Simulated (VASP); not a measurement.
# FeBO3: magnetic orders, part 3 of 4

Wanted: the lowest of several collinear orders of FeBO3. The start is a cell from a database of measured crystal structures.

VASP 6.6.1, plane waves and PAW; the level of theory is named at each step.

Still holding for the runs below: The magnetic state follows from one typed start and may not be the lowest.

So far, largest spin moment in the PAW sphere (μB): step 2 (magnetic order, 10 atoms, start order ferro) 4.38.

## (3) Magnetic order, 20 atoms, start order antiferro q=(0,1/2,1/2) (continued)

Level of this step: PBE, DFT+U (Fe d 4.5 eV), spin-polarised, from moments of both signs; plane waves and PAW (Fe, B, O) (VASP).

Spin density in the bc plane at fractional x = 0.000, with atoms of Fe and O within 0.2 Å of it.

Ten even steps from '0' (-6.2 e/Å³) to '9' (5.5 e/Å³), each cell a mean:
```
9975555555555542014555555555556
6886555555555554312455555555555
5567655555555555543345555555555
5555655555555555554445555555555
5555555555555555555555555555555
5555555555555555555555555555555
5555555555555555555555555555555
5555555555555555555555555555555
5555555555555555555555555555555
5555555555555555555555555555555
5555555555555555555555555555555
5555555555555555555555555555555
5555555555555555555555555555555
5555555555555555555555555555555
5555555555555555555555555555555
5555555555555555555555555555555
5555555555555555555555555555555
5555555555555555555555555555555
5555555555555555555555555555555
5555555555445555555555555555555
5555555555544455555555555556655
5555555555543234555555555556776
6555555555554202455555555555799
9755555555555410145555555555579
```
Columns run along b (11.0 Å), rows up along c (10.0 Å). Atoms in or near the plane, at fractional coordinates: Fe at (0.00, 0.00), Fe at (0.50, 0.00), O at (0.85, 0.55), O at (0.35, 0.55), O at (0.15, 0.45), O at (0.65, 0.45).

Valence density in the bc plane at fractional x = 0.000, with atoms of Fe and O within 0.2 Å of it. It is the smooth field of the valence electrons, not physical close to the nuclei.

Values in e/Å³, 13 rows by 16 columns, each cell a mean:
```
5.0 2.8 0.3 0.3 0.1 0.2 0.2 0.9 5.0 2.8 0.3 0.3 0.1 0.2 0.2 0.9
0.5 2.2 1.0 0.2 0.2 0.1 0.1 0.1 0.5 2.2 1.0 0.2 0.2 0.1 0.1 0.1
0.1 0.2 0.6 0.3 0.1 0.2 0.2 0.1 0.1 0.2 0.6 0.3 0.1 0.2 0.2 0.1
0.1 0.1 0.4 0.7 0.3 0.1 0.2 0.3 0.1 0.1 0.4 0.7 0.3 0.1 0.2 0.3
1.0 0.3 0.1 1.1 2.3 0.6 0.1 0.5 1.0 0.3 0.1 1.1 2.3 0.6 0.1 0.5
1.4 3.0 0.8 0.2 2.5 4.7 1.0 0.2 1.4 3.0 0.8 0.2 2.5 4.7 1.0 0.2
0.3 2.6 5.0 1.1 0.3 2.7 4.5 0.9 0.3 2.6 5.0 1.1 0.3 2.7 4.5 0.9
0.4 0.2 2.5 4.0 0.8 0.2 1.5 2.1 0.4 0.2 2.5 4.0 0.8 0.2 1.5 2.1
0.7 0.2 0.2 1.1 1.5 0.4 0.1 0.5 0.7 0.2 0.2 1.1 1.5 0.4 0.1 0.5
0.2 0.2 0.1 0.1 0.4 0.5 0.2 0.1 0.2 0.2 0.1 0.1 0.4 0.5 0.2 0.1
0.1 0.1 0.2 0.2 0.2 0.6 0.6 0.1 0.1 0.1 0.2 0.2 0.2 0.6 0.6 0.1
0.2 0.1 0.1 0.2 0.3 0.4 2.6 1.9 0.2 0.1 0.1 0.2 0.3 0.4 2.6 1.9
3.3 0.4 0.2 0.1 0.2 0.3 1.0 5.3 3.3 0.4 0.2 0.1 0.2 0.3 1.0 5.3
```
Columns run along b (11.0 Å), rows up along c (10.0 Å). Atoms in or near the plane, at fractional coordinates: Fe at (0.00, 0.00), Fe at (0.50, 0.00), O at (0.85, 0.55), O at (0.35, 0.55), O at (0.15, 0.45), O at (0.65, 0.45).

The largest moment at the end is 4.35 μB, and the moments of the cell sum to 0.00 μB.

## (4) Magnetic order, 20 atoms, start order antiferro q=(0,0,1/2)

INCAR

```
SYSTEM = FeBO3
PREC = Normal
ENCUT = 480
EDIFF = 1E-06
NELM = 150
ISMEAR = -1
SIGMA = 0.02
LREAL = Auto
ALGO = Normal
GGA = PE
NBANDS = 78
ISPIN = 2
MAGMOM = 4 -4 4 -4 0 0 0 0 0 0 0 0 0 0 0 0 0 0 0 0
LDAU = .TRUE.
LDAUTYPE = 2
LDAUL = 2 -1 -1
LDAUU = 4.5 0 0
LDAUJ = 0 0 0
LDAUPRINT = 1
LASPH = .TRUE.
LMAXMIX = 4
LORBIT = 11
LWAVE = .FALSE.
LCHARG = .FALSE.
KPAR = 4
AMIX = 0.2
BMIX = 1E-04
AMIX_MAG = 0.8
BMIX_MAG = 1E-04
```

POSCAR

```
FeBO3
1.0
    2.3130000000      1.3354111726      4.8310000000
   -2.3130000000      1.3354111726      4.8310000000
    0.0000000000     -5.3416446906      9.6620000000
Fe B O
4 4 12
Direct
    0.0000000000      0.0000000000      0.0000000000
    0.0000000000      0.0000000000      0.5000000000
    0.5000000000      0.5000000000      0.2500000000
    0.5000000000      0.5000000000      0.7500000000
    0.2500000000      0.2500000000      0.1250000000
    0.2500000000      0.2500000000      0.6250000000
    0.7500000000      0.7500000000      0.3750000000
    0.7500000000      0.7500000000      0.8750000000
    0.5481000000      0.9519000000      0.1250000000
    0.5481000000      0.9519000000      0.6250000000
    0.2500000000      0.5481000000      0.4759500000
    0.2500000000      0.5481000000      0.9759500000
    0.9519000000      0.2500000000      0.2740500000
    0.9519000000      0.2500000000      0.7740500000
    0.4519000000      0.0481000000      0.3750000000
    0.4519000000      0.0481000000      0.8750000000
    0.7500000000      0.4519000000      0.0240500000
    0.7500000000      0.4519000000      0.5240500000
    0.0481000000      0.7500000000      0.2259500000
    0.0481000000      0.7500000000      0.7259500000
```

KPOINTS

```
Automatic mesh
0
Gamma
6 6 3
0 0 0
```

The projector-augmented-wave data sets are Fe, B and O (PBE family, release 64).

On the command line:

```bash
mpirun -np 4 vasp_std
```

Log:

```text
[banner, memory and clock lines left out]
running    4 mpi-ranks, on    1 nodes
[...]
LDA part: xc-table for (Slater+PW92), standard interpolation
|                                                                             |
|           W    W    AA    RRRRR   N    N  II  N    N   GGGG   !!!           |
|           W    W   A  A   R    R  NN   N  II  NN   N  G    G  !!!           |
|           W    W  A    A  R    R  N N  N  II  N N  N  G       !!!           |
|           W WW W  AAAAAA  RRRRR   N  N N  II  N  N N  G  GGG   !            |
|           WW  WW  A    A  R   R   N   NN  II  N   NN  G    G                |
|           W    W  A    A  R    R  N    N  II  N    N   GGGG   !!!           |
|                                                                             |
|     Your reciprocal lattice and k-lattice belong to different lattice       |
|     classes:                                                                |
|                                                                             |
|        The reciprocal lattice is base-centered monoclinic,                  |
|        whereas your k-lattice is rhombohedral (trigonal).                   |
|                                                                             |
|     Results are often still useful ...                                      |
|                                                                             |

 POSCAR, INCAR and KPOINTS ok, starting setup
[...]
entering main loop
       N       E                     dE             d eps       ncg     rms          rms(c)
DAV:   1     0.147001103346E+04    0.14700E+04   -0.50749E+04 10616   0.154E+03
DAV:   2     0.657170192049E+02   -0.14043E+04   -0.12609E+04 11330   0.451E+02
DAV:   3    -0.168038171790E+03   -0.23376E+03   -0.22489E+03 12510   0.211E+02
DAV:   4    -0.182061575415E+03   -0.14023E+02   -0.13897E+02 13088   0.580E+01
[...]
DAV:  21    -0.148222731803E+03    0.11325E-04   -0.10833E-04 18096   0.127E-01    0.474E-02
DAV:  22    -0.148222729343E+03    0.24602E-05   -0.17830E-05 14512   0.548E-02    0.540E-03
DAV:  23    -0.148222729460E+03   -0.11697E-06   -0.27809E-06  7756   0.913E-03
   1 F= -.14822273E+03 E0= -.14822273E+03  d E =-.575785E-12  mag=     0.0000
```

Run time: 4.1 min. Hardware: 4 MPI ranks of AMD EPYC 9R45, shared host; peak memory 2.4 GiB; 16 min of CPU time.

From OUTCAR (step 4):

```text
  Total        6.2252727      6.3179811      3.9309983      0.0000000      0.0309287      0.0000000
  in kB       55.7006214     56.5301297     35.1726032      0.0000000      0.2767347      0.0000000
  external PRESSURE =      49.1344514 kB  Pullay stress =       0.0000000 kB

 POSITION                                       TOTAL-FORCE (eV/Angst)
 -----------------------------------------------------------------------------------
      0.00000      0.00000      0.00000         0.096948      0.098096     -0.023825
      0.00000     -2.67082      4.83100         0.096948      0.098096     -0.023825
      0.00000     -0.00000      7.24650         0.096948     -0.098096      0.023825
      0.00000     -2.67082     12.07750         0.096948     -0.098096      0.023825
      0.00000     -0.00000      3.62325         0.087352     -0.000000     -0.000000
      0.00000     -2.67082      8.45425         0.087352     -0.000000     -0.000000
      0.00000     -0.00000     10.86975         0.079754     -0.000000     -0.000000
      0.00000     -2.67082     15.70075         0.079754     -0.000000      0.000000
     -0.93399      1.33541      8.45425         0.043311     -0.000000      0.000000
     -0.93399     -1.33541     13.28525         0.043311     -0.000000     -0.000000
     -0.68951     -1.47656      8.45425        -0.112191      0.195054     -0.003833
     -0.68951     -4.14739     13.28525        -0.112191      0.195054     -0.003833
      1.62349      0.14115      8.45425        -0.112191     -0.195054      0.003833
      1.62349     -2.52967     13.28525        -0.112191     -0.195054      0.003833
[...]
-----------------------------------------------------------------------------------
    total drift:                                0.000064     -0.000000      0.000000

  FREE ENERGIE OF THE ION-ELECTRON SYSTEM (eV)
  ---------------------------------------------------
  free  energy   TOTEN  =      -148.2227294597 eV

  energy  without entropy=     -148.2227294597  energy(sigma->0) =     -148.22272946

 magnetization (x)
# of ion       s       p       d       tot
------------------------------------------
    1        0.018   0.021   4.303   4.343
    2       -0.018  -0.021  -4.303  -4.343
    3        0.018   0.021   4.303   4.343
    4       -0.018  -0.021  -4.303  -4.343
    5        0.001   0.005   0.000   0.007
    6       -0.001  -0.005   0.000  -0.007
    7        0.000   0.000   0.000   0.000
    8        0.000   0.000   0.000   0.000
    9        0.012   0.143   0.000   0.154
   10       -0.012  -0.143   0.000  -0.154
   11        0.000  -0.000   0.000   0.000
   12       -0.000   0.000   0.000  -0.000
   13       -0.000   0.000   0.000  -0.000
[...]
--------------------------------------------------
tot          0.000   0.000   0.000   0.000

[... 3 further parts left out ...]
[key lines of the parts left out:]
E-fermi :   3.4907
```

The largest moment at the end is 4.34 μB, and the moments of the cell sum to 0.00 μB.

## (5) Magnetic order, 10 atoms, start order antiferro

System of this step: FeBO3. The structure is trigonal, space group R-3c (No. 167). Conventional cell: a = 4.626 Å, b = 4.626 Å, c = 14.493 Å, α = 90.00°, β = 90.00°, γ = 120.00°. Fe has 6 O at 2.03 Å nearest. Nearest to B lie 3 O at 1.38 Å. Nearest to O lie 1 B at 1.38 Å and 2 Fe at 2.03 Å. Farther neighbours and most contacts between anions are not listed.

Changes to INCAR since step 4:

```diff
@@ -7,8 +7,8 @@
 SIGMA = 0.02
-LREAL = Auto
+LREAL = .FALSE.
 ALGO = Normal
 GGA = PE
-NBANDS = 78
+NBANDS = 39
 ISPIN = 2
-MAGMOM = 4 -4 4 -4 0 0 0 0 0 0 0 0 0 0 0 0 0 0 0 0
+MAGMOM = 4 -4 0 0 0 0 0 0 0 0
 LDAU = .TRUE.
```

POSCAR

```
FeBO3
1.0
    2.3130000000      1.3354111726      4.8310000000
   -2.3130000000      1.3354111726      4.8310000000
    0.0000000000     -2.6708223453      4.8310000000
Fe B O
2 2 6
Direct
    0.0000000000      0.0000000000      0.0000000000
    0.5000000000      0.5000000000      0.5000000000
    0.2500000000      0.2500000000      0.2500000000
    0.7500000000      0.7500000000      0.7500000000
    0.5481000000      0.9519000000      0.2500000000
    0.2500000000      0.5481000000      0.9519000000
    0.9519000000      0.2500000000      0.5481000000
    0.4519000000      0.0481000000      0.7500000000
    0.7500000000      0.4519000000      0.0481000000
    0.0481000000      0.7500000000      0.4519000000
```

KPOINTS

```
Automatic mesh
0
Gamma
6 6 6
0 0 0
```

On the command line:

```bash
mpirun -np 4 vasp_std
```

Log:

```text
[... set-up lines as in an earlier step ...]
 entering main loop
       N       E                     dE             d eps       ncg     rms          rms(c)
DAV:   1     0.646448391982E+03    0.64645E+03   -0.26991E+04  5040   0.154E+03
DAV:   2    -0.341064000560E+01   -0.64986E+03   -0.59455E+03  5489   0.423E+02
DAV:   3    -0.879382664001E+02   -0.84528E+02   -0.82551E+02  5969   0.182E+02
DAV:   4    -0.912397338524E+02   -0.33015E+01   -0.32884E+01  6200   0.390E+01
[...]
DAV:  18    -0.742142166413E+02   -0.17993E-04   -0.20424E-04  5976   0.136E-01    0.374E-02
DAV:  19    -0.742142188989E+02   -0.22576E-05   -0.13422E-05  6281   0.552E-02    0.955E-03
DAV:  20    -0.742142194320E+02   -0.53316E-06   -0.18287E-06  4433   0.121E-02
   1 F= -.74214219E+02 E0= -.74214219E+02  d E =-.479564E-11  mag=    -0.0000
```

The job ended after 33 s (4 MPI ranks; peak memory 1.1 GiB; 2.2 min of CPU time).

From OUTCAR (step 5):

```text
  Total        2.9260063      2.9260063      1.7722475      0.0000000     -0.0000000      0.0000000
  in kB       52.3608765     52.3608765     31.7143662      0.0000000     -0.0000000      0.0000000
  external PRESSURE =      45.4787064 kB  Pullay stress =       0.0000000 kB

 POSITION                                       TOTAL-FORCE (eV/Angst)
 -----------------------------------------------------------------------------------
      0.00000      0.00000      0.00000        -0.000000      0.000000     -0.000000
      0.00000     -0.00000      7.24650        -0.000000      0.000000     -0.000000
      0.00000     -0.00000      3.62325        -0.000000      0.000000     -0.000000
      0.00000     -0.00000     10.86975        -0.000000     -0.000000     -0.000000
     -0.93399      1.33541      8.45425         0.184257     -0.000000     -0.000000
     -0.68951     -1.47656      8.45425        -0.092129      0.159571     -0.000000
      1.62349      0.14115      8.45425        -0.092129     -0.159571     -0.000000
      0.93399     -1.33541      6.03875        -0.184257     -0.000000      0.000000
      0.68951      1.47656      6.03875         0.092129     -0.159571     -0.000000
     -1.62349     -0.14115      6.03875         0.092129      0.159571     -0.000000
 -----------------------------------------------------------------------------------
    total drift:                               -0.000000     -0.000000      0.000000

  FREE ENERGIE OF THE ION-ELECTRON SYSTEM (eV)
  ---------------------------------------------------
  free  energy   TOTEN  =       -74.2142194320 eV

  energy  without entropy=      -74.2142194320  energy(sigma->0) =      -74.21421943

 magnetization (x)
# of ion       s       p       d       tot
------------------------------------------
    1        0.015   0.016   4.279   4.310
    2       -0.015  -0.016  -4.279  -4.310
    3        0.000   0.000   0.000   0.000
    4        0.000   0.000   0.000   0.000
    5        0.000   0.000   0.000   0.000
    6        0.000   0.000   0.000   0.000
    7        0.000   0.000   0.000   0.000
    8        0.000   0.000   0.000   0.000
    9        0.000   0.000   0.000   0.000
   10        0.000   0.000   0.000   0.000
--------------------------------------------------
tot          0.000   0.000   0.000   0.000

[... 2 parts as in an earlier step ...]

[... 1 further part left out ...]
[key lines of the parts left out:]
E-fermi :   3.3926
```

The largest moment at the end is 4.31 μB, and the moments of the cell sum to 0.00 μB.

(Continued in part 4 of 4.)

[Lines on the potential files, build, host, timing and source positions are cut from VASP's logs without a mark.]

[Logs are printed without paths, hosts, clocks, repeated set-up lines and the standing remarks that a program may print on its own settings, such as how far it seeks lower states.]

[Hosts, paths, dates, database ids (printed as entryN), source tags and the programs' standing remarks are cut or masked in the printed files.]

[Runs that stopped without an error message from VASP are left out.]

[In band tables of VASP the shares of atoms and orbitals are scaled to a sum of 1 inside the atoms' spheres.]
